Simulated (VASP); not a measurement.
# K2CdSe2O6 (R-3m) in VASP: a series of runs, part 2 of 2

VASP 6.6.1.

**4. Single point, PBEsol**

Contents of INCAR:

```
PREC = Accurate ; ENCUT = 520
EDIFF = 1E-7 ; ISMEAR = 0
SIGMA = 0.01 ; LREAL = F
LASPH = T ; NELM = 80
ALGO = Normal ; ISIF = 2
LWAVE = F ; LCHARG = T
GGA = PS ; LELF = T
LVHAR = T ; NBANDS = 50
LUSENCCL = F
```

Contents of KPOINTS:

```
regular mesh
0
Gamma
  2 2 2
```

Contents of POSCAR:

```
K2CdSe2O6
1.0
    2.8487500000      1.6447265794      6.3162000000
   -2.8487500000      1.6447265794      6.3162000000
    0.0000000000     -3.2894531587      6.3162000000
K Cd Se O
2 1 2 6
Direct
    0.8028368916      0.8028368916      0.8028368916
    0.1971631084      0.1971631084      0.1971631084
    0.0000000000      0.0000000000      0.0000000000
    0.6229802507      0.6229802507      0.6229802507
    0.3770197493      0.3770197493      0.3770197493
    0.7422192338      0.2696209560      0.7422192338
    0.7422192338      0.7422192338      0.2696209560
    0.2696209560      0.7422192338      0.7422192338
    0.2577807662      0.7303790440      0.2577807662
    0.7303790440      0.2577807662      0.2577807662
    0.2577807662      0.2577807662      0.7303790440
```

Potentials or basis: VASP PAW PBE potentials, release 64 (K_sv, Cd, Se, O).

Started as:

```
> cat potpaw_PBE.64/K_sv/POTCAR potpaw_PBE.64/Cd/POTCAR potpaw_PBE.64/Se/POTCAR potpaw_PBE.64/O/POTCAR > POTCAR
> mpirun -np 1 vasp_std > vasp.out
```

OUTCAR:

```text
PREC = Accurate
   ENCUT = 520
   EDIFF = 1E-7
   ISMEAR = 0
   LREAL = F
   LASPH = T
   NELM = 80
   ISIF = 2
   GGA = PS

 ion  position               nearest neighbor table
   1  0.803  0.803  0.803-   7 2.79   6 2.79   8 2.79   2 3.49   2 3.49   2 3.49   3 3.74
   2  0.197  0.197  0.197-  11 2.79  10 2.79   9 2.79   1 3.49   1 3.49   1 3.49   3 3.74
   3  0.000  0.000  0.000-   6 2.33   8 2.33   9 2.33  10 2.33   7 2.33  11 2.33   1 3.74   2 3.74

   4  0.623  0.623  0.623-   6 1.72   8 1.72   7 1.72
   5  0.377  0.377  0.377-   9 1.72  10 1.72  11 1.72
   6  0.742  0.270  0.742-   4 1.72   3 2.33   1 2.79
   7  0.742  0.742  0.270-   4 1.72   3 2.33   1 2.79
   8  0.270  0.742  0.742-   4 1.72   3 2.33   1 2.79
   9  0.258  0.730  0.258-   5 1.72   3 2.33   2 2.79
  10  0.730  0.258  0.258-   5 1.72   3 2.33   2 2.79
  11  0.258  0.258  0.730-   5 1.72   3 2.33   2 2.79

  LATTYP: Found a trigonal (rhomboedric) cell.
 ALAT       =     7.1214383746
 COS(alpha) =     0.6799607595

[... 187 lines left out ...]
      1     -27.1230      2.00000
      2     -27.0395      2.00000
      3     -19.3642      2.00000
      4     -19.1779      2.00000
      5     -16.5696      2.00000
      6     -16.5696      2.00000
[... 201 lines left out ...]
     49       9.3433      0.00000
     50       9.5126      0.00000

------------------------ aborting loop because EDIFF is reached ----------------------------------------

  FORCE on cell =-STRESS in cart. coord.  units (eV):
  Direction    XX          YY          ZZ          XY          YZ          ZX
  --------------------------------------------------------------------------------------
  -------------------------------------------------------------------------------------
  Total       -0.0449658     -0.0449658     -0.3565945      0.0000000     -0.0000000      0.0000000
  in kB       -0.4057306     -0.4057306     -3.2175852      0.0000000     -0.0000000      0.0000000
  external PRESSURE =      -1.3430155 kB  Pullay stress =       0.0000000 kB

 VOLUME and BASIS-vectors are now :
 -----------------------------------------------------------------------------
  energy-cutoff  :      520.00
  volume of cell :      177.56
      direct lattice vectors                 reciprocal lattice vectors
     2.848750000  1.644726579  6.316200000     0.175515577  0.101333966  0.052774347
    -2.848750000  1.644726579  6.316200000    -0.175515577  0.101333966  0.052774347
     0.000000000 -3.289453159  6.316200000     0.000000000 -0.202667931  0.052774347

 POSITION                                       TOTAL-FORCE (eV/Angst)
 -----------------------------------------------------------------------------------
      0.00000      0.00000     15.21264         0.000000      0.000000      0.016676
      0.00000      0.00000      3.73596         0.000000     -0.000000     -0.016676
      0.00000      0.00000      0.00000         0.000000      0.000000      0.000000
      0.00000      0.00000     11.80460         0.000000      0.000000      0.066965
      0.00000      0.00000      7.14400         0.000000     -0.000000     -0.066965
      1.34631     -0.77729     11.07899         0.009923     -0.005729      0.051680
      0.00000      1.55459     11.07899         0.000000      0.011458      0.051680
     -1.34631     -0.77729     11.07899        -0.009923     -0.005729      0.051680
     -1.34631      0.77729      7.86961        -0.009923      0.005729     -0.051680
      1.34631      0.77729      7.86961         0.009923      0.005729     -0.051680
      0.00000     -1.55459      7.86961         0.000000     -0.011458     -0.051680
 -----------------------------------------------------------------------------------
    total drift:                                0.000000      0.000000     -0.000000

  FREE ENERGIE OF THE ION-ELECTRON SYSTEM (eV)
  ---------------------------------------------------
  free  energy   TOTEN  =       -56.7169121500 eV

  energy  without entropy=      -56.7169121500  energy(sigma->0) =      -56.71691215
```

OSZICAR:

```text
N       E                     dE             d eps       ncg     rms          rms(c)
DAV:   1     0.623786463485E+03    0.62379E+03   -0.40243E+04   400   0.148E+03
DAV:   2    -0.143927448533E+02   -0.63818E+03   -0.61674E+03   480   0.389E+02
DAV:   3    -0.651590415214E+02   -0.50766E+02   -0.50328E+02   520   0.108E+02
DAV:   4    -0.671969742839E+02   -0.20379E+01   -0.20316E+01   608   0.166E+01
DAV:   5    -0.672377761537E+02   -0.40802E-01   -0.40790E-01   584   0.221E+00    0.259E+01
DAV:   6    -0.568280440296E+02    0.10410E+02   -0.42404E+01   492   0.402E+01    0.131E+01
DAV:   7    -0.568722537890E+02   -0.44210E-01   -0.49025E+00   472   0.103E+01    0.771E+00
DAV:   8    -0.567598167122E+02    0.11244E+00   -0.98537E-01   480   0.467E+00    0.188E+00
DAV:   9    -0.567144027467E+02    0.45414E-01   -0.14654E-01   520   0.206E+00    0.489E-01
DAV:  10    -0.567165600772E+02   -0.21573E-02   -0.25621E-02   488   0.781E-01    0.154E-01
DAV:  11    -0.567167921623E+02   -0.23209E-03   -0.11453E-03   600   0.167E-01    0.831E-02
DAV:  12    -0.567169049385E+02   -0.11278E-03   -0.33126E-04   504   0.927E-02    0.252E-02
DAV:  13    -0.567169078812E+02   -0.29427E-05   -0.44188E-05   496   0.332E-02    0.102E-02
DAV:  14    -0.567169119710E+02   -0.40898E-05   -0.58188E-06   504   0.109E-02    0.534E-03
DAV:  15    -0.567169122580E+02   -0.28706E-06   -0.71986E-07   544   0.374E-03    0.195E-03
DAV:  16    -0.567169121518E+02    0.10619E-06   -0.32623E-07   416   0.274E-03    0.576E-04
DAV:  17    -0.567169121500E+02    0.18053E-08   -0.42017E-08   320   0.114E-03
   1 F= -.56716912E+02 E0= -.56716912E+02  d E =-.797030E-91
```

stdout:

```text
[vt-gpu-o6-0:18887] opal_ifinit: socket() failed with errno=97
 Offloading initialized ...    1 GPUs detected
 POSCAR found type information on POSCAR K CdSeO
 POSCAR found :  4 types and      11 ions
 scaLAPACK will be used selectively (only on CPU)
 -----------------------------------------------------------------------------
|                                                                             |
|                                                                             |
|     You enforced a specific xc type in the INCAR file but a different       |
|     I HOPE YOU KNOW WHAT YOU ARE DOING!                                     |
|                                                                             |
 -----------------------------------------------------------------------------

 LDA part: xc-table for (Slater+PW92), standard interpolation
 POSCAR, INCAR and KPOINTS ok, starting setup
 FFT: planning ... GRIDC
 FFT: planning ... GRID_SOFT
 FFT: planning ... GRID
 WAVECAR not read
 entering main loop
```

Run time: 41 s. Hardware: 1 × NVIDIA H100 80GB with 1 thread of Intel Xeon Platinum 8481C at 2.70GHz (Sapphire Rapids), shared host; peak memory 1.3 GiB.

What came out:

- Free energy: -56.7169 eV
- Pressure: -0.1 GPa
- Largest force: 0.067 eV/Å
- Band gap on the k mesh: 3.72 eV, indirect (least direct gap 3.92 eV)

Forces in eV/Å, atoms in the order of the input:
```
K    0.000  0.000  0.017
K    0.000  0.000 -0.017
Cd   0.000  0.000  0.000
Se   0.000  0.000  0.067
Se   0.000  0.000 -0.067
O    0.010 -0.006  0.052
O    0.000  0.011  0.052
O   -0.010 -0.006  0.052
O   -0.010  0.006 -0.052
O    0.010  0.006 -0.052
O    0.000 -0.011 -0.052
```

Caveat: the k points lie up to 0.66 Å⁻¹ apart; the PAW data sets were made with another functional, which shifts forces and pressure a little.

**5. Single point, r2SCAN**

POSCAR is that of step 4.

Contents of INCAR.step1:

```
PREC = Accurate
ENCUT = 520
ISMEAR = 0
SIGMA = 0.01
LREAL = F
LASPH = T
NELM = 80
NBANDS = 50
GGA = PE
ALGO = Normal
EDIFF = 1E-4
LWAVE = T
LCHARG = F
LUSENCCL = F
```

Contents of INCAR.step2:

```
PREC = Accurate
ENCUT = 520
EDIFF = 1E-6
ISMEAR = 0
SIGMA = 0.01
LREAL = F
LASPH = T
NELM = 80
ALGO = Normal
ISIF = 2
LWAVE = F
LCHARG = T
METAGGA = R2SCAN
LMIXTAU = T
LELF = T
LVHAR = T
NBANDS = 50
ISTART = 1
LUSENCCL = F
```

KPOINTS is that of step 4.

Started as:

```
> cat potpaw_PBE.64/K_sv/POTCAR potpaw_PBE.64/Cd/POTCAR potpaw_PBE.64/Se/POTCAR potpaw_PBE.64/O/POTCAR > POTCAR
> cp INCAR.step1 INCAR
> mpirun -np 1 vasp_std > vasp.out
> cp INCAR.step2 INCAR
> mpirun -np 1 vasp_std > vasp.out
```

Run time: 73 s. Hardware: 1 × NVIDIA H100 80GB with 1 thread of Intel Xeon Platinum 8481C at 2.70GHz (Sapphire Rapids), shared host; peak memory 1.4 GiB.

Results (log left out):

| Item | Value |
| --- | --- |
| Free energy | -112.0729 eV |
| Pressure | -0.9 GPa |
| Largest force | 0.506 eV/Å |
| Band gap on the k mesh | 4.44 eV, indirect (least direct gap 4.72 eV) |

Forces in eV/Å, atoms in the order of the input:
```
K    0.000  0.000  0.038
K    0.000  0.000 -0.038
Cd   0.000  0.000  0.000
Se   0.000  0.000 -0.506
Se   0.000  0.000  0.506
O   -0.320  0.185  0.218
O    0.000 -0.369  0.218
O    0.320  0.185  0.218
O    0.320 -0.185 -0.218
O   -0.320 -0.185 -0.218
O    0.000  0.369 -0.218
```

Stress tensor (GPa, compression positive):
```
-0.97  0.00  0.00
 0.00 -0.97  0.00
 0.00  0.00 -0.71
```

Levels at points of the mesh, in eV from the valence-band top:
| k point | band 37 | band 38 | band 39 | band 40 | band 41 | band 42 |
| --- | --- | --- | --- | --- | --- | --- |
| (0.00, 0.00, 0.00) | -0.29 | -0.29 | -0.28 | 4.44 | 4.90 | 4.90 |
| (0.50, 0.00, 0.00) | -0.49 | -0.30 | 0.00 | 4.88 | 4.98 | 5.83 |
| (0.50, 0.50, 0.00) | -0.38 | -0.23 | -0.07 | 4.82 | 5.14 | 5.88 |
| (0.50, 0.50, 0.50) | -0.40 | -0.34 | -0.27 | 4.80 | 5.07 | 5.07 |

Caveat: the k points lie up to 0.66 Å⁻¹ apart; the PAW data sets were made with another functional, which shifts forces and pressure a little. A k mesh can miss the band edges.

**6. The runs side by side**

| level | potentials or basis | gap on the mesh (eV) | pressure (GPa) | largest force (eV/Å) |
| --- | --- | --- | --- | --- |
| PBE | VASP PAW PBE potentials, release 64 (K_sv, Cd, Se, O) | 3.84 | 3.4 | 0.26 |
| LDA | VASP PAW LDA potentials, release 64 (K_sv, Cd, Se, O) | 3.65 | -3.6 | 0.28 |
| PBEsol | VASP PAW PBE potentials, release 64 (K_sv, Cd, Se, O) | 3.72 | -0.1 | 0.07 |
| r2SCAN | VASP PAW PBE potentials, release 64 (K_sv, Cd, Se, O) | 4.44 | -0.9 | 0.51 |

Alike in all rows: task single point; no spin polarisation; cell as given; k mesh 2 × 2 × 2; cutoff (eV) 520; smearing gaussian 0.01 eV.

Caveats: all runs use coarse meshes; the PAW data sets were made with another functional, which shifts forces and pressure a little (some runs).

Total energies depend on the potentials used, so only differences within one code and one set of settings carry meaning.
